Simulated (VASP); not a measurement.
# TiOF (P4/mmm) in VASP: further runs

Aim: see how the results for TiOF move with the level of theory and the settings. Levels: BLYP, LDA, r2SCAN. Tasks: single point.

All numbers are computed with VASP 6.6.1; they aren't measurements. Logs are shortened: lines on timing, memory, paths and dates and some standing lists are left out, and cuts for length are marked.

## (1) The cell of the first run

It takes space group P4/mmm (No. 123, tetragonal). Conventional cell: a = 2.862 Å, b = 2.862 Å, c = 3.935 Å, α = 90.00°, β = 90.00°, γ = 90.00°. Ti (site symmetry 4/mmm) has 2 F at 1.97 Å and 4 O at 2.02 Å within 2.6 Å. Within 2.7 Å of O (site symmetry 4/mmm) lie 4 Ti at 2.02 Å. Within 2.6 Å of F (site symmetry 4/mmm) lie 2 Ti at 1.97 Å.

## (2) Single point, BLYP

Contents of INCAR:

```
  PREC = Accurate
  ENCUT = 520
  EDIFF = 1E-6
  ISMEAR = 1
  SIGMA = 0.15
  LREAL = False
  LASPH = True
  NELM = 100
  ALGO = Normal
  ISIF = 2
  LWAVE = False
  LCHARG = True
  GGA = B5
  ALDAX = 1.0
  AGGAX = 1.0
  AGGAC = 1.0
  ALDAC = 0.0
  LELF = True
  LVHAR = True
  NBANDS = 20
```

Contents of KPOINTS:

```
Automatic mesh
0
Gamma
  5 5 4
  0.5 0.5 0.5
```

Contents of POSCAR:

```
TiOF
1.0
    2.8624600000      0.0000000000      0.0000000000
    0.0000000000      2.8624600000      0.0000000000
    0.0000000000      0.0000000000      3.9352060000
Ti O F
1 1 1
Direct
    0.0000000000      0.0000000000      0.0000000000
    0.5000000000      0.5000000000      0.0000000000
    0.0000000000      0.0000000000      0.5000000000
```

Potentials or basis: VASP PAW PBE potentials, release 64 (Ti_sv, O, F).

On the command line:

```
cat potpaw_PBE.64/Ti_sv/POTCAR potpaw_PBE.64/O/POTCAR potpaw_PBE.64/F/POTCAR > POTCAR
mpirun -np 1 vasp_std > vasp.out
```

OUTCAR:

```text
PREC = Accurate
   ENCUT = 520
   EDIFF = 1E-6
   ISMEAR = 1
   LREAL = False
   LASPH = True
   NELM = 100
   ISIF = 2
   GGA = B5

 ion  position               nearest neighbor table
   1  0.000  0.000  0.000-   3 1.97   3 1.97   2 2.02   2 2.02   2 2.02   2 2.02
   2  0.500  0.500  0.000-   1 2.02   1 2.02   1 2.02   1 2.02
   3  0.000  0.000  0.500-   1 1.97   1 1.97

  LATTYP: Found a simple tetragonal cell.
 ALAT       =     2.8624600000
 C/A-ratio  =     1.3747636648

  Lattice vectors:

 A1 = (   2.8624600000,   0.0000000000,   0.0000000000)
 A2 = (   0.0000000000,   2.8624600000,   0.0000000000)
 A3 = (   0.0000000000,   0.0000000000,   3.9352060000)

Analysis of symmetry for initial positions (statically):
=====================================================================
 Subroutine PRICEL returns:
 Original cell was already a primitive cell.

 Routine SETGRP: Setting up the symmetry group for a
 simple tetragonal supercell.

 Subroutine GETGRP returns: Found 16 space group operations
 (whereof 16 operations were pure point group operations)
 out of a pool of 16 trial point group operations.

The static configuration has the point symmetry D_4h.

Analysis of symmetry for dynamics (positions and initial velocities):
=====================================================================
 Subroutine PRICEL returns:
 Original cell was already a primitive cell.

 Routine SETGRP: Setting up the symmetry group for a
 simple tetragonal supercell.

 Subroutine GETGRP returns: Found 16 space group operations
 (whereof 16 operations were pure point group operations)
 out of a pool of 16 trial point group operations.

The dynamic configuration has the point symmetry D_4h.

 Subroutine INISYM returns: Found 16 space group operations
 (whereof 16 operations are pure point group operations),
 and found     1 'primitive' translations

----------------------------------------------------------------------------------------

                                     Primitive cell

  volume of cell :      32.2438

  direct lattice vectors                    reciprocal lattice vectors
     2.862460000  0.000000000  0.000000000     0.349349860  0.000000000  0.000000000
     0.000000000  2.862460000  0.000000000     0.000000000  0.349349860  0.000000000
     0.000000000  0.000000000  3.935206000     0.000000000  0.000000000  0.254116303

  length of vectors
     2.862460000  2.862460000  3.935206000     0.349349860  0.349349860  0.254116303

  position of ions in fractional coordinates (direct lattice)
     0.000000000  0.000000000  0.000000000
     0.500000000  0.500000000  0.000000000
     0.000000000  0.000000000  0.500000000

  ion indices of the primitive-cell ions
   primitive index   ion index
                 1           1
                 2           2
                 3           3

----------------------------------------------------------------------------------------

 KPOINTS: Automatic mesh

Automatic generation of k-mesh.
 Grid dimensions read from file:
 generate k-points for:    5    5    4

 Generating k-lattice:

  Cartesian coordinates                     Fractional coordinates (reciprocal lattice)
     0.069869972  0.000000000  0.000000000     0.200000000  0.000000000  0.000000000
     0.000000000  0.069869972  0.000000000     0.000000000  0.200000000  0.000000000
     0.000000000  0.000000000  0.063529076     0.000000000  0.000000000  0.250000000

  Length of vectors
     0.069869972  0.069869972  0.063529076

  Shift w.r.t. Gamma in fractional coordinates (k-lattice)
     0.500000000  0.500000000  0.500000000

 Subroutine IBZKPT returns following result:
 ===========================================

 Found     12 irreducible k-points:

 Following reciprocal coordinates:
            Coordinates               Weight
  0.100000  0.100000  0.125000      8.000000
  0.300000  0.100000  0.125000     16.000000
  0.500000  0.100000  0.125000      8.000000
  0.300000  0.300000  0.125000      8.000000
  0.500000  0.300000  0.125000      8.000000
  0.500000  0.500000  0.125000      2.000000
  0.100000  0.100000  0.375000      8.000000
  0.300000  0.100000  0.375000     16.000000
  0.500000  0.100000  0.375000      8.000000
  0.300000  0.300000  0.375000      8.000000
  0.500000  0.300000  0.375000      8.000000
  0.500000  0.500000  0.375000      2.000000
   k-points           NKPTS =     12   k-points in BZ     NKDIM =     12   number of bands    NBANDS=     20
   number of dos      NEDOS =    301   number of ions     NIONS =      3
   total plane-waves  NPLWV =  17280
   dimension x,y,z NGX =    24 NGY =   24 NGZ =   30
   dimension x,y,z NGXF=    48 NGYF=   48 NGZF=   60
   ions per type =               1   1   1
   NGX,Y,Z   is equivalent  to a cutoff of  13.94, 13.94, 12.67 a.u.
   NGXF,Y,Z  is equivalent  to a cutoff of  27.88, 27.88, 25.35 a.u.
 SYSTEM =  unknown system
   PREC   = accura    normal or accurate (medium, high low for compatibility)
   ISTART =      0    job   : 0-new  1-cont  2-samecut
   ICHARG =      2    charge: 1-file 2-atom 10-const
   ISPIN  =      1    spin polarized calculation?
   LNONCOLLINEAR =      F non collinear calculations
   LSORBIT =      F    spin-orbit coupling
   LASPH  =      T    aspherical Exc in radial PAW
   ENCUT  =  520.0 eV  38.22 Ry    6.18 a.u.   5.32  5.32  7.32*2*pi/ulx,y,z
   NELM   =    100;   NELMIN=  2; NELMDL= -5     # of ELM steps
   EDIFF  = 0.1E-05   stopping-criterion for ELM
   LREAL  =      F    real-space projection
   EDIFFG = 0.1E-04   stopping-criterion for IOM
   NSW    =      0    number of steps for IOM
   IBRION =     -1    ionic relax: 0-MD 1-quasi-New 2-CG
   NFREE  =      0    steps in history (QN), initial steepest desc. (CG)
   ISIF   =      2    stress and relaxation
   ISYM   =      2    0-nonsym 1-usesym 2-fastsym
   POTIM  = 0.5000    time-step for ionic-motion
   TEBEG  =    0.0;   TEEND  =   0.0 temperature during run
   PSTRESS=    0.0 pullay stress
   NELECT =      25.0000    total number of electrons
   NUPDOWN=      -1.0000    fix difference up-down
   EMIN   =  10.00;   EMAX   =-10.00  energy-range for DOS
   EFERMI =   0.00;   METHOD = LEGACY
   ISMEAR =     1;   SIGMA  =   0.15  broadening in eV -4-tet -1-fermi 0-gaus
   EFERMI_NEDOS =   21; number of points for ismear=-14 and -15
   IALGO  =     38    algorithm
   IMIX   =      4    mixing-type and parameters
     AMIX     =   0.40;   BMIX     =  1.00
     AMIX_MAG =   1.60;   BMIX_MAG =  1.00
  volume/ion in A,a.u.               =      10.75        72.53
  Fermi-wavevector in a.u.,A,eV,Ry     =   1.503971  2.842093 30.775399  2.261928
  Thomas-Fermi vector in A             =   2.615011
   LORBIT       =      0    0 simple, 1 ext, 2 COOP (PROOUT), +10 PAW based schemes
   GGA     = B5    functional components
   LHFCALC =     F    Hartree Fock is set to
   AEXX    =    0.0000 exact exchange contribution
   IVDW    =     0    specifies the selected vdW correction
   LEPSILON=     F    determine dielectric tensor
   LRPA    =     F    only Hartree local field effects (RPA)
 non-spin polarized calculation
 Methfessel and Paxton  Order N= 1 SIGMA  =   0.15
  energy-cutoff  :      520.00
  volume of cell :       32.24
 maximum number of plane-waves:       880
 NGX is ok and might be reduce to    24
   NGX = 11   NGY = 11   NGZ = 15

 number of electron      25.0000007 magnetization

 Free energy of the ion-electron system (eV)
  ---------------------------------------------------
  ext. energy  EPLUGINS =         0.00000000
  ---------------------------------------------------
  free energy    TOTEN  =       -22.87593113 eV

  energy without entropy =      -22.86468212  energy(sigma->0) =      -22.87218146

 E-fermi :   7.3797     XC(G=0): -10.7195

 val. band max:        7.3774135163   @ k =   0.5000   0.5000   0.3750
 cond. band min:       7.4248967195   @ k =   0.3000   0.1000   0.1250
 fundamental gap:      0.0474832031
 Fermi energy:         7.3796980650

 k-point     1 :       0.1000    0.1000    0.1250
  band No.  band energies     occupation
      1     -51.1297      2.00000
      2     -27.6389      2.00000
      3     -27.3652      2.00000
      4     -27.3441      2.00000
      5     -18.0552      2.00000
      6     -13.0784      2.00000
[... 12 lines left out ...]
     19      18.5833      0.00000
     20      20.8770      0.00000

 k-point     2 :       0.3000    0.1000    0.1250
  band No.  band energies     occupation
      1     -51.0982      2.00000
      2     -27.6664      2.00000
      3     -27.6122      2.00000
      4     -27.3075      2.00000
      5     -17.9455      2.00000
      6     -12.5613      2.00000
[... 12 lines left out ...]
     19      18.9677      0.00000
     20      19.7905      0.00000

 k-point     3 :       0.5000    0.1000    0.1250
  band No.  band energies     occupation
      1     -51.0787      2.00000
      2     -27.8503      2.00000
      3     -27.5957      2.00000
      4     -27.2793      2.00000
      5     -17.8771      2.00000
      6     -12.2291      2.00000
[... 12 lines left out ...]
     19      17.2544      0.00000
     20      19.6383      0.00000

 k-point     4 :       0.3000    0.3000    0.1250
  band No.  band energies     occupation
      1     -51.0680      2.00000
      2     -27.6132      2.00000
      3     -27.5876      2.00000
      4     -27.5608      2.00000
      5     -17.8469      2.00000
      6     -12.6206      2.00000
[... 12 lines left out ...]
     19      19.9552      0.00000
     20      20.0362      0.00000

 k-point     5 :       0.5000    0.3000    0.1250
  band No.  band energies     occupation
      1     -51.0492      2.00000
      2     -27.7540      2.00000
      3     -27.5725      2.00000
      4     -27.5376      2.00000
      5     -17.7847      2.00000
      6     -12.6752      2.00000
[... 12 lines left out ...]
     19      18.3927      0.00000
     20      20.2342      0.00000

 k-point     6 :       0.5000    0.5000    0.1250
  band No.  band energies     occupation
      1     -51.0308      2.00000
      2     -27.6930      2.00000
      3     -27.6930      2.00000
      4     -27.5580      2.00000
      5     -17.7261      2.00000
      6     -12.9407      2.00000
[... 12 lines left out ...]
     19      19.5994      0.00000
     20      19.5994      0.00000

 k-point     7 :       0.1000    0.1000    0.3750
  band No.  band energies     occupation
      1     -51.1280      2.00000
      2     -27.7454      2.00000
      3     -27.3636      2.00000
      4     -27.3426      2.00000
      5     -17.6731      2.00000
      6     -13.0870      2.00000
[... 12 lines left out ...]
     19      16.4928      0.00000
     20      21.4061      0.00000

 k-point     8 :       0.3000    0.1000    0.3750
  band No.  band energies     occupation
      1     -51.0966      2.00000
      2     -27.7155      2.00000
      3     -27.6642      2.00000
      4     -27.3060      2.00000
      5     -17.5758      2.00000
      6     -12.5528      2.00000
[... 12 lines left out ...]
     19      17.0050      0.00000
     20      19.9630      0.00000

 k-point     9 :       0.5000    0.1000    0.3750
  band No.  band energies     occupation
      1     -51.0771      2.00000
      2     -27.8479      2.00000
      3     -27.6969      2.00000
      4     -27.2779      2.00000
      5     -17.5140      2.00000
      6     -12.2094      2.00000
[... 12 lines left out ...]
     19      16.3153      0.00000
     20      19.2255      0.00000

 k-point    10 :       0.3000    0.3000    0.3750
  band No.  band energies     occupation
      1     -51.0664      2.00000
      2     -27.6880      2.00000
      3     -27.6111      2.00000
      4     -27.5589      2.00000
      5     -17.4852      2.00000
      6     -12.6077      2.00000
[... 12 lines left out ...]
     19      18.4843      0.00000
     20      20.2730      0.00000

 k-point    11 :       0.5000    0.3000    0.3750
  band No.  band energies     occupation
      1     -51.0476      2.00000
      2     -27.7518      2.00000
      3     -27.6710      2.00000
      4     -27.5357      2.00000
      5     -17.4279      2.00000
      6     -12.6601      2.00000
[... 12 lines left out ...]
     19      18.6817      0.00000
     20      19.4356      0.00000

 k-point    12 :       0.5000    0.5000    0.3750
  band No.  band energies     occupation
      1     -51.0293      2.00000
      2     -27.6909      2.00000
      3     -27.6909      2.00000
      4     -27.6549      2.00000
      5     -17.3738      2.00000
      6     -12.9282      2.00000
[... 12 lines left out ...]
     19      19.5591      0.00000
     20      19.5591      0.00000

------------------------ aborting loop because EDIFF is reached ----------------------------------------

  FORCE on cell =-STRESS in cart. coord.  units (eV):
  Direction    XX          YY          ZZ          XY          YZ          ZX
  --------------------------------------------------------------------------------------
  -------------------------------------------------------------------------------------
  Total        1.9330827      1.9330827      1.9049327      0.0000000      0.0000000      0.0000000
  in kB       96.0538294     96.0538294     94.6550745      0.0000000      0.0000000      0.0000000
  external PRESSURE =      95.5875778 kB  Pullay stress =       0.0000000 kB

 VOLUME and BASIS-vectors are now :
 -----------------------------------------------------------------------------
  energy-cutoff  :      520.00
  volume of cell :       32.24
      direct lattice vectors                 reciprocal lattice vectors
     2.862460000  0.000000000  0.000000000     0.349349860  0.000000000  0.000000000
     0.000000000  2.862460000  0.000000000     0.000000000  0.349349860  0.000000000
     0.000000000  0.000000000  3.935206000     0.000000000  0.000000000  0.254116303

 POSITION                                       TOTAL-FORCE (eV/Angst)
 -----------------------------------------------------------------------------------
      0.00000      0.00000      0.00000         0.000000      0.000000      0.000000
      1.43123      1.43123      0.00000         0.000000      0.000000      0.000000
      0.00000      0.00000      1.96760         0.000000      0.000000      0.000000
 -----------------------------------------------------------------------------------
    total drift:                                0.000000     -0.000000     -0.000000

  FREE ENERGIE OF THE ION-ELECTRON SYSTEM (eV)
  ---------------------------------------------------
  free  energy   TOTEN  =       -22.8759311302 eV

  energy  without entropy=      -22.8646821216  energy(sigma->0) =      -22.87218146
```

It took 16 s on 1 thread of Intel Xeon 8259CL, shared host; peak memory 0.15 GiB.

Results:

| Quantity | Value |
| --- | --- |
| Free energy | -22.8759 eV |
| Pressure | 9.6 GPa |

Levels at points of the mesh, in eV from the Fermi level:
```csv
k point,band 8,band 9,band 10,band 11,band 12,band 13,band 14,band 15,band 16,band 17
"(0.10, 0.10, 0.12)",-6.17,-6.15,-5.65,-4.98,-4.73,-1.69,0.41,0.79,1.23,1.99
```

Caveat: the k points lie up to 0.44 Å⁻¹ apart; the PAW data sets were made with another functional, which shifts forces and pressure a little; an odd number of electrons without spin polarisation forces a metal; a magnetic or distorted state may lie lower; semilocal functionals often make such compounds metallic where correlation or magnetic order opens a gap, which also shifts bond lengths.

## (3) Single point, LDA

Contents of INCAR:

```
ALGO     = Normal         # electronic algorithm
EDIFF    = 1E-7           # SCF threshold, eV
ENCUT    = 520            # plane-wave cutoff, eV
ISIF     = 2              # what is computed and relaxed
ISMEAR   = 1              # smearing method
LASPH    = True           # aspherical terms in the spheres
LCHARG   = True           # write CHGCAR
LELF     = True           # ELF
LREAL    = False          # projectors in reciprocal space
LVHAR    = True         
LWAVE    = False          # write WAVECAR
NBANDS   = 20             # bands
NELM     = 60             # most SCF steps
PREC     = Accurate       # precision mode
SIGMA    = 0.15           # smearing width, eV
```

KPOINTS is that of step 2.

POSCAR is that of step 2.

Potentials or basis: VASP PAW LDA potentials, release 64 (Ti_sv, O, F).

On the command line:

```
cat potpaw_LDA.64/Ti_sv/POTCAR potpaw_LDA.64/O/POTCAR potpaw_LDA.64/F/POTCAR > POTCAR
mpirun -np 1 vasp_std > vasp.out
```

Wall time 8.5 s (1 thread of Intel Xeon 8259CL, shared host); peak memory 0.13 GiB.

It converged, with:

```
Free energy : -26.2385 eV
Pressure    : -8.5 GPa
```

Stress tensor (GPa, compression positive):
```
-8.48  0.00  0.00
 0.00 -8.48  0.00
 0.00  0.00 -8.56
```

Levels at points of the mesh, in eV from the Fermi level:
| k point | band 8 | band 9 | band 10 | band 11 | band 12 | band 13 | band 14 | band 15 | band 16 | band 17 |
| --- | --- | --- | --- | --- | --- | --- | --- | --- | --- | --- |
| (0.10, 0.10, 0.12) | -6.12 | -6.09 | -5.65 | -4.98 | -4.72 | -1.76 | 0.44 | 0.85 | 1.22 | 2.00 |

Caveat: the k points lie up to 0.44 Å⁻¹ apart; an odd number of electrons without spin polarisation forces a metal; a magnetic or distorted state may lie lower; semilocal functionals often make such compounds metallic where correlation or magnetic order opens a gap, which also shifts bond lengths.

(Part 1 of 2 ends here.)
